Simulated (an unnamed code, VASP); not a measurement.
# GaP: VASP beside the unnamed code, part 2 of 2

Wanted: the spread between two codes on one cell, functional and k mesh. The structure shown comes from an earlier run, which isn't shown and may have moved the atoms alone.

VASP 6.6.1 and the unnamed code.

So far: Set-up; the unnamed code: elastic constants, LDA.

## Step 3: VASP: elastic constants, LDA

Level of this step: LDA; plane waves and PAW (Ga_d, P) (VASP).

The same cell, functional (in two slightly different forms) and mesh now go to VASP, with its own data sets.

Lines of VASP's logs that name or quote its potential files are left out.

INCAR

```
SYSTEM = GaP
PREC = Accurate
ENCUT = 500
EDIFF = 1E-08
NELM = 120
ISMEAR = 0
SIGMA = 0.01
LREAL = .FALSE.
ALGO = Normal
GGA = PW92
NBANDS = 15
LORBIT = 11
LWAVE = .FALSE.
LCHARG = .FALSE.
ISIF = 3
IBRION = 6
NFREE = 2
POTIM = 0.015
NSW = 1
LASPH = .TRUE.
GGA_COMPAT = .FALSE.
EFERMI = MIDGAP
KPAR = 2
```

POSCAR

```
GaP
1.0
   -2.6937989807      0.0000000000      2.6937989807
    0.0000000000      2.6937989807      2.6937989807
   -2.6937989807      2.6937989807      0.0000000000
Ga P
1 1
Direct
    0.0000000000      0.0000000000      0.0000000000
    0.2500000000      0.2500000000      0.2500000000
```

KPOINTS

```
Automatic mesh
0
Gamma
12 12 12
0 0 0
```

The projector-augmented-wave data sets are Ga_d and P (LDA family, release 64).

The run is started by

```bash
mpirun -np 2 vasp_std
```

Output:

```text
[banner, memory and clock lines left out]
running    2 mpi-ranks, on    1 nodes
 distrk:  each k-point on    1 cores,    2 groups
 distr:  one band on    1 cores,    1 groups

 POSCAR found type information on POSCAR GaP
 POSCAR found :  2 types and       2 ions
|                                                                             |
|               ----> ADVICE to this user running VASP <----                  |
|                                                                             |
|     You enforced a specific xc type in the INCAR file but a different       |
|     [... a line on the potential file left out ...]
|     I HOPE YOU KNOW WHAT YOU ARE DOING!                                     |
|                                                                             |

 LDA part: xc-table for (Slater(with rela. corr.)+PW92), standard interpolation
 POSCAR, INCAR and KPOINTS ok, starting setup
 FFT: planning ... GRIDC
 FFT: planning ... GRID_SOFT
 FFT: planning ... GRID
 WAVECAR not read
 entering main loop
       N       E                     dE             d eps       ncg     rms          rms(c)
DAV:   1     0.790965543844E+02    0.79097E+02   -0.89384E+03  2215   0.170E+03
DAV:   2    -0.449224426614E+01   -0.83589E+02   -0.79804E+02  2433   0.316E+02
DAV:   3    -0.106776633522E+02   -0.61854E+01   -0.61620E+01  2706   0.690E+01
DAV:   4    -0.107816452963E+02   -0.10398E+00   -0.10395E+00  2707   0.960E+00
DAV:   5    -0.107838575332E+02   -0.22122E-02   -0.22121E-02  2786   0.121E+00    0.449E+00
DAV:   6    -0.105044817181E+02    0.27938E+00   -0.38721E-01  3337   0.113E+01    0.290E+00
DAV:   7    -0.104536419560E+02    0.50840E-01   -0.94337E-02  2807   0.225E+00    0.107E+00
DAV:   8    -0.104490213629E+02    0.46206E-02   -0.12328E-02  2784   0.129E+00    0.213E-01
DAV:   9    -0.104489827384E+02    0.38624E-04   -0.10492E-03  3217   0.425E-01    0.624E-02
DAV:  10    -0.104489795284E+02    0.32100E-05   -0.52240E-05  3273   0.897E-02    0.242E-02
DAV:  11    -0.104489855857E+02   -0.60574E-05   -0.88427E-06  2758   0.438E-02    0.759E-03
DAV:  12    -0.104489853870E+02    0.19868E-06   -0.49861E-07  2795   0.775E-03    0.507E-03
DAV:  13    -0.104489853634E+02    0.23661E-07   -0.20019E-07  2813   0.455E-03    0.929E-04
DAV:  14    -0.104489853625E+02    0.88585E-09   -0.92622E-09  1954   0.117E-03
   1 F= -.10448985E+02 E0= -.10448985E+02  d E =0.000000E+00
[... from here on, the cycles between the ionic steps are left out ...]
   2 F= -.10445957E+02 E0= -.10445957E+02  d E =0.000000E+00
   3 F= -.10444127E+02 E0= -.10444127E+02  d E =0.000000E+00
   9 F= -.10446315E+02 E0= -.10446315E+02  d E =0.000000E+00
  10 F= -.10446315E+02 E0= -.10446315E+02  d E =0.000000E+00
  11 F= -.10446314E+02 E0= -.10446314E+02  d E =0.000000E+00
  12 F= -.10446314E+02 E0= -.10446314E+02  d E =0.000000E+00
  13 F= -.10446315E+02 E0= -.10446315E+02  d E =0.000000E+00
  14 F= -.10447799E+02 E0= -.10447799E+02  d E =0.000000E+00
  15 F= -.10447799E+02 E0= -.10447799E+02  d E =0.000000E+00
  16 F= -.10447800E+02 E0= -.10447800E+02  d E =0.000000E+00
 Finite differences progress:
  Degree of freedom:   8/  8
  Displacement:        1/  2
  Total:              15/ 16
 bond charge predicted
       N       E                     dE             d eps       ncg     rms          rms(c)
DAV:   1    -0.104461746527E+02    0.16258E-02   -0.25244E-01  8435   0.220E+00    0.180E-01
DAV:   2    -0.104479132189E+02   -0.17386E-02   -0.20406E-02 10934   0.914E-01    0.877E-02
DAV:   3    -0.104478071920E+02    0.10603E-03   -0.43573E-04 11108   0.190E-01    0.314E-02
DAV:   4    -0.104478012062E+02    0.59858E-05   -0.59747E-05 10954   0.726E-02    0.837E-03
DAV:   5    -0.104478003733E+02    0.83295E-06   -0.98290E-06  9725   0.256E-02    0.503E-03
DAV:   6    -0.104478004551E+02   -0.81829E-07   -0.49890E-07 11104   0.594E-03    0.156E-03
DAV:   7    -0.104478004283E+02    0.26781E-07   -0.13616E-07 10453   0.281E-03    0.226E-04
DAV:   8    -0.104478004287E+02   -0.40563E-09   -0.17855E-08  9513   0.934E-04
  17 F= -.10447800E+02 E0= -.10447800E+02  d E =0.000000E+00
 Finite differences progress:
  Degree of freedom:   8/  8
  Displacement:        2/  2
  Total:              16/ 16
```

OUTCAR, selected parts (step 3):

```text
ion  position               nearest neighbor table
   1  0.000  0.000  0.000-   2 2.33   2 2.33   2 2.33   2 2.33
   2  0.250  0.250  0.250-   1 2.33   1 2.33   1 2.33   1 2.33

  LATTYP: Found a face centered cubic cell.
 ALAT       =     5.3875979614

 Subroutine GETGRP returns: Found 24 space group operations
 (whereof 24 operations were pure point group operations)

The static configuration has the point symmetry T_d .

 Found     72 irreducible k-points:

   k-points           NKPTS =     72   k-points in BZ     NKDIM =     72   number of bands    NBANDS=     15

   dimension x,y,z NGX =    28 NGY =   28 NGZ =   28
   dimension x,y,z NGXF=    56 NGYF=   56 NGZF=   56

   ENCUT  =  500.0 eV  36.75 Ry    6.06 a.u.   6.95  6.95  6.95*2*pi/ulx,y,z

   NELECT =      18.0000    total number of electrons

 k-points in reciprocal lattice and weights: Automatic mesh
   0.00000000  0.00000000  0.00000000       0.001
   0.08333333  0.00000000  0.00000000       0.005
   0.16666667  0.00000000  0.00000000       0.005
   0.25000000  0.00000000  0.00000000       0.005
   0.33333333  0.00000000  0.00000000       0.005
   0.41666667  0.00000000  0.00000000       0.005
   0.50000000  0.00000000  0.00000000       0.002
   0.08333333  0.08333333  0.00000000       0.003
   0.16666667  0.08333333  0.00000000       0.014
[...]
-0.33333333  0.50000000  0.16666667       0.007
  -0.25000000  0.50000000  0.25000000       0.003

 average (electrostatic) potential at core
       1 -66.2538       2 -84.2964

 E-fermi :   5.5881

 k-point     1 :       0.0000    0.0000    0.0000
  band No.  band energies     occupation
    ...
      5      -9.7929      2.00000
      6      -7.9026      2.00000
      7       4.8255      2.00000
      8       4.8737      2.00000
      9       4.9196      2.00000
     10       6.7993      0.00000
     11       8.6323      0.00000
     12       8.6583      0.00000
     13       8.6867      0.00000
     14      13.5256      0.00000
    ...

 k-point     2 :       0.0833    0.0000    0.0000
  band No.  band energies     occupation
    ...
      5      -9.7930      2.00000
      6      -7.8078      2.00000
      7       3.9219      2.00000
      8       4.7377      2.00000
      9       4.7987      2.00000
     10       7.2727      0.00000
     11       8.8132      0.00000
     12       8.8460      0.00000
     13       8.8980      0.00000
     14      13.9945      0.00000
    ...

 k-point     3 :       0.1667    0.0000    0.0000
  band No.  band energies     occupation
    ...
      5      -9.7928      2.00000
      6      -7.5296      2.00000
      7       2.3867      2.00000
      8       4.4557      2.00000
      9       4.5172      2.00000
     10       7.3040      0.00000
     11       9.2105      0.00000
     12       9.2629      0.00000
     13       9.8957      0.00000
     14      13.8167      0.00000
    ...

  Total        0.0584569      0.0612418      0.0612418      0.0000000     -0.1226965      0.0000000
  in kB        2.3956374      2.5097651      2.5097651      0.0000000     -5.0282544      0.0000000
  external PRESSURE =       2.4717226 kB  Pullay stress =       0.0000000 kB

  energy-cutoff  :      500.00
  volume of cell :       39.10
      direct lattice vectors                 reciprocal lattice vectors
    -2.693798981  0.000000000  2.693798981    -0.185611474 -0.185611474  0.185611474
     0.000000000  2.693798981  2.693798981     0.185611474  0.185611474  0.185611474
    -2.693798981  2.693798981  0.000000000    -0.185611474  0.185611474 -0.185611474

 POSITION                                       TOTAL-FORCE (eV/Angst)
 -----------------------------------------------------------------------------------
      0.00000      0.00000      0.00000        -0.158034      0.000000      0.000000
     -1.36190      1.34690      1.34690         0.158034      0.000000      0.000000
 -----------------------------------------------------------------------------------
    total drift:                               -0.000079      0.000001      0.000001

  FREE ENERGIE OF THE ION-ELECTRON SYSTEM (eV)
  ---------------------------------------------------
  free  energy   TOTEN  =       -10.4478004287 eV

  energy  without entropy=      -10.4478004287  energy(sigma->0) =      -10.44780043

  SYMMETRIZED ELASTIC MODULI (kBar)
 Direction    XX          YY          ZZ          XY          YZ          ZX
 --------------------------------------------------------------------------------
 XX        1431.6064    646.0045    646.0045      0.0000     -0.0000      0.0000
 YY         646.0045   1431.6064    646.0045      0.0000     -0.0000     -0.0000
 ZZ         646.0045    646.0045   1431.6064     -0.0000      0.0000     -0.0000
 XY           0.0000      0.0000     -0.0000    974.9259      0.0000      0.0000
 YZ          -0.0000     -0.0000      0.0000      0.0000    974.9259      0.0000
 ZX           0.0000     -0.0000     -0.0000      0.0000      0.0000    974.9259
 --------------------------------------------------------------------------------

 Eigenvectors and eigenvalues of the dynamical matrix
 ----------------------------------------------------

   1 f  =   10.957648 THz    68.848936 2PiTHz  365.507808 cm-1    45.317172 meV
             X         Y         Z           dx          dy          dz
      0.000000  0.000000  0.000000     0.000000    0.554680    0.000000
     -1.346899  1.346899  1.346899     0.000000   -0.832064    0.000000

   2 f  =   10.957648 THz    68.848936 2PiTHz  365.507808 cm-1    45.317172 meV
             X         Y         Z           dx          dy          dz
      0.000000  0.000000  0.000000    -0.554680    0.000000    0.000000
     -1.346899  1.346899  1.346899     0.832064    0.000000    0.000000

   3 f  =   10.957648 THz    68.848936 2PiTHz  365.507808 cm-1    45.317172 meV
             X         Y         Z           dx          dy          dz
      0.000000  0.000000  0.000000     0.000000    0.000000   -0.554680
     -1.346899  1.346899  1.346899     0.000000    0.000000    0.832064

   4 f/i=    0.000882 THz     0.005539 2PiTHz    0.029405 cm-1     0.003646 meV
             X         Y         Z           dx          dy          dz
      0.000000  0.000000  0.000000     0.832064    0.000000    0.000000
     -1.346899  1.346899  1.346899     0.554680    0.000000    0.000000

   5 f/i=    0.000882 THz     0.005539 2PiTHz    0.029405 cm-1     0.003646 meV
             X         Y         Z           dx          dy          dz
      0.000000  0.000000  0.000000     0.000000   -0.832064    0.000000
     -1.346899  1.346899  1.346899     0.000000   -0.554680    0.000000

   6 f/i=    0.000882 THz     0.005539 2PiTHz    0.029405 cm-1     0.003646 meV
             X         Y         Z           dx          dy          dz
      0.000000  0.000000  0.000000     0.000000    0.000000    0.832064
     -1.346899  1.346899  1.346899     0.000000    0.000000    0.554680

 ELASTIC MODULI CONTR FROM IONIC RELAXATION (kBar)
 Direction    XX          YY          ZZ          XY          YZ          ZX
 --------------------------------------------------------------------------------
 XX          -0.0000     -0.0000     -0.0000      0.0000     -0.0000      0.0000
 YY          -0.0000     -0.0000     -0.0000      0.0000     -0.0000      0.0000
 ZZ          -0.0000     -0.0000     -0.0000      0.0000     -0.0000      0.0000
 XY           0.0000      0.0000      0.0000   -260.3063     -0.0000      0.0000
 YZ          -0.0000     -0.0000     -0.0000     -0.0000   -260.3063     -0.0000
 ZX           0.0000      0.0000      0.0000      0.0000     -0.0000   -260.3063
 --------------------------------------------------------------------------------

 TOTAL ELASTIC MODULI (kBar)
 Direction    XX          YY          ZZ          XY          YZ          ZX
 --------------------------------------------------------------------------------
 XX        1431.6064    646.0045    646.0045      0.0000     -0.0000      0.0000
 YY         646.0045   1431.6064    646.0045      0.0000     -0.0000     -0.0000
 ZZ         646.0045    646.0045   1431.6064     -0.0000      0.0000     -0.0000
 XY           0.0000      0.0000     -0.0000    714.6197     -0.0000      0.0000
 YZ          -0.0000     -0.0000      0.0000     -0.0000    714.6197     -0.0000
 ZX           0.0000     -0.0000     -0.0000      0.0000     -0.0000    714.6197
 --------------------------------------------------------------------------------

 total charge
# of ion       s       p       d       tot
------------------------------------------
    1        0.879   0.897  10.018  11.794
    2        1.023   1.536   0.000   2.559
--------------------------------------------------
tot          1.902   2.433  10.018  14.353

[... 3 further parts left out ...]
```

Levels, forces or a CONTCAR printed for this step are those of its last displaced cell, not of the structure at rest.

## Step 4: Side by side

Known differences besides the potentials themselves: fixed occupations in the unnamed code, narrow Gaussian smearing in VASP; the cutoff is 1197.3 eV in the unnamed code and 500 eV in VASP; VASP's log shows a relativistic correction to its local exchange, the unnamed code's none; VASP takes each elastic constant from one size of strain, the unnamed code from those that its log lists. Total energies have different zeros and are not compared.

The two programs side by side:

| quantity | unnamed code | VASP | difference |
| --- | --- | --- | --- |
| C11 (GPa) | 142.4 | 143.2 | -0.51 % |
| C22 (GPa) | 142.4 | 143.2 | -0.51 % |
| C33 (GPa) | 142.4 | 143.2 | -0.51 % |
| C12 (GPa) | 63.7 | 64.6 | -1.36 % |
| C13 (GPa) | 63.7 | 64.6 | -1.36 % |
| C23 (GPa) | 63.7 | 64.6 | -1.36 % |
| C44 (GPa) | 70.8 | 71.5 | -0.88 % |
| C55 (GPa) | 70.8 | 71.5 | -0.88 % |
| C66 (GPa) | 70.8 | 71.5 | -0.88 % |

## Step 5: Results

| Quantity | Value |
| --- | --- |
| difference in C12 (elastic constants, LDA) | -1.4 % |

What this shows: The difference in C12 is -1.4 % (elastic constants, LDA), within the 5 % picked in this series as the mark of a large difference. How closely two codes agree says nothing of how well the functional describes the real material.

[Lines on the potential files, build, host, timing and source positions are cut from VASP's logs without a mark.]

[Logs are printed without paths, hosts, clocks, repeated set-up lines and the standing remarks that a program may print on its own settings, such as how far it seeks lower states.]

[Hosts, paths, dates, database ids (printed as entryN), source tags and the programs' standing remarks are cut or masked in the printed files.]

[VASP runs that did not converge can be left out without a line of their own.]
